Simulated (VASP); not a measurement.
# BN: relaxation of the cell

BN, F-43m (no. 216), 2 atoms in the cell. R2SCAN; PAW potentials N, B (PBE set).

## Input

INCAR.step1:
```
PREC = Accurate
ENCUT = 720
EDIFF = 1E-8
ISMEAR = 0
SIGMA = 0.02
LREAL = F
LASPH = T
ALGO = Normal
NELM = 120
LWAVE = F
LCHARG = F
METAGGA = R2SCAN
LMIXTAU = T
IBRION = 2
ISIF = 3
NSW = 60
EDIFFG = -0.005
KPAR = 8
```

INCAR.step2, as INCAR.step1 but for:
```
- IBRION = 2
- EDIFFG = -0.005
+ IBRION = 1
+ EDIFFG = -0.001
```

KPOINTS:
```
k-points
0
Gamma
  14 14 14
```

POSCAR.step1:
```
BN
1.0
    0.0000000000      1.8130010000      1.8130010000
    1.8130010000      0.0000000000      1.8130010000
    1.8130010000      1.8130010000      0.0000000000
N B
1 1
Direct
    0.2500000000      0.2500000000      0.2500000000
    0.0000000000      0.0000000000      0.0000000000
```

Commands:
```
cat potpaw_PBE.64/N/POTCAR potpaw_PBE.64/B/POTCAR > POTCAR
cp INCAR.step1 INCAR
cp POSCAR.step1 POSCAR
mpirun -np 8 vasp_std > vasp.out
cp CONTCAR POSCAR
cp INCAR.step2 INCAR
mpirun -np 8 vasp_std > vasp.out
```

## Result

- Volume (A^3): 11.796
- Pressure left (GPa): 0.00
- Ionic steps: 4
- SCF steps in all: 68

Ionic steps (each pass sets up its plane waves anew for its first cell):

| Pass | Step | Energy (eV) | Volume (A^3/atom) | Pressure (GPa) | SCF steps |
|---|---|---|---|---|---|
| 1 | 1 | -19.17300 | 5.9593 | -3.97 | 22 |
| 1 | 2 | -19.17275 | 5.8328 | 4.45 | 13 |
| 1 | 3 | -19.17454 | 5.8980 | 0.00 | 11 |
| 2 | 4 | -19.17438 | 5.8980 | -0.00 | 22 |

The volume after each pass is 5.8980, 5.8980 A^3/atom.

VASP 6.6.1 took 37 s on 8 cores (AMD EPYC 9R45 (Zen 5)), a shared host.
